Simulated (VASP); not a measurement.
Here is a VASP 6.6.1 calculation.

File INCAR:

```
SYSTEM = Zn3Sb
ALGO = Normal ; EDIFF = 1E-7
ENCUT = 520 ; GGA = PE
ISIF = 2 ; ISMEAR = -1
LASPH = .TRUE. ; LCHARG = .FALSE.
LREAL = .FALSE. ; LWAVE = .FALSE.
NBANDS = 28 ; NELM = 80
PREC = Accurate ; SIGMA = 0.05
```

Contents of KPOINTS:

```
k-points
0
G
  9 9 9
  0 0 0
```

Contents of POSCAR:

```
Zn3Sb
1.0
   -2.0724912000      2.0724912000      4.2706059700
    2.0724912000     -2.0724912000      4.2706059700
    2.0724912000      2.0724912000     -4.2706059700
Sb Zn
1 3
Direct
    0.0019050000      0.0049200000      0.0022850000
    0.4938690000      0.4979730000     -0.0070780000
    0.2522480000      0.7429160000      0.4942130000
    0.7509090000      0.2535380000      0.4978900000
```

Potentials or basis: VASP PAW PBE potentials, release 64 (Sb, Zn).

Launch:

```sh
$ cat potpaw_PBE.64/Sb/POTCAR potpaw_PBE.64/Zn/POTCAR > POTCAR
$ mpirun -np 1 vasp_std > vasp.out
```

Q: Predict the pressure.

A: 2.9 GPa.

Q: What does it give for the largest force?

A: 0.079 eV/Å.

Q: Predict the band gap on the k mesh.

A: None (metal or under the smearing width).

Stress tensor (GPa, compression positive):
```
2.80 0.01 0.24
0.01 2.72 0.12
0.24 0.12 3.07
```

The run has no spin-orbit coupling, so splittings on Sb are missing.

Time and hardware: the PBE single point behind this (4 atoms in its input) took 14 min of wall time on one MPI rank of Intel Xeon Platinum 8375C (Ice Lake). The host was shared with other jobs, which can slow a run.
